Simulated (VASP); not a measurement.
PmHf: single point with PBE

Crystal: PmHf.

```
Hf Pm
1.0
     3.37466    0.00000    0.00000
    -1.68733    2.92254    0.00000
     0.00000    0.00000    5.55276
Hf Pm
1 1
Direct
  0.32411 0.64411 0.49900
  0.96886 0.98309 0.99813
```

The cell comes from a database or a generator and needn't be the stable form of this composition.

The cell isn't the ideal one: atoms moved at random, drawn with an rms of 0.05 Å.

```json
{
  "Program": "VASP 6.6.1",
  "Task": "single point",
  "Functional": "PBE",
  "Potentials or basis": "VASP PAW PBE potentials, release 64 (Hf_pv, Pm)",
  "Cutoff": "520 eV",
  "k mesh": "9 × 9 × 5",
  "Occupations": "fermi-dirac, width 0.05 eV",
  "Spin": "collinear spin, ferromagnetic start",
  "Starting moments": "[0.0, 4.0] μB"
}
```

| Item | Value |
| --- | --- |
| Pressure | -2.4 GPa |
| Largest force | 0.099 eV/Å |
| Band gap on the k mesh | none (metal or under the smearing width) |
| Net moment | 5.13 μB per cell |
| Site moments | Hf +0.06; Pm +4.50 μB |
| Valence electrons inside the program's atomic spheres | Hf 8.07; Pm 12.48 |

Forces in eV/Å, atoms in the order of the input:
```
Hf  -0.096  0.016 -0.016
Pm   0.096 -0.016  0.016
```

Stress tensor (GPa, compression positive):
```
-3.12  0.38  0.01
 0.38 -2.97  0.00
 0.01  0.00 -1.04
```

Levels at points of the mesh, in eV from the Fermi level:
Spin up:
| k point | band 13 | band 14 | band 15 | band 16 | band 17 | band 18 |
| --- | --- | --- | --- | --- | --- | --- |
| (0.00, 0.00, 0.00) | -0.24 | -0.11 | -0.10 | 0.09 | 1.41 | 1.47 |
Spin down:
```tsv
k point	band 6	band 7	band 8	band 9	band 10	band 11	band 12	band 13	band 14	band 15
(0.00, 0.00, 0.00)	-16.49	-16.49	-5.44	-1.67	1.44	1.45	1.77	1.81	2.45	2.46
```

Run time: 9.6 min on 1 thread of Intel(R) Xeon(R) 6975P-C (Granite Rapids), with other jobs on the host, peak memory 0.56 GiB.

Caveat: the magnetic or orbital state may not be the lowest; without U or exact exchange the f levels are misplaced, which can close gaps and shift moments and volumes. Spin-orbit coupling is left out, which matters for the levels of Hf, Pm.
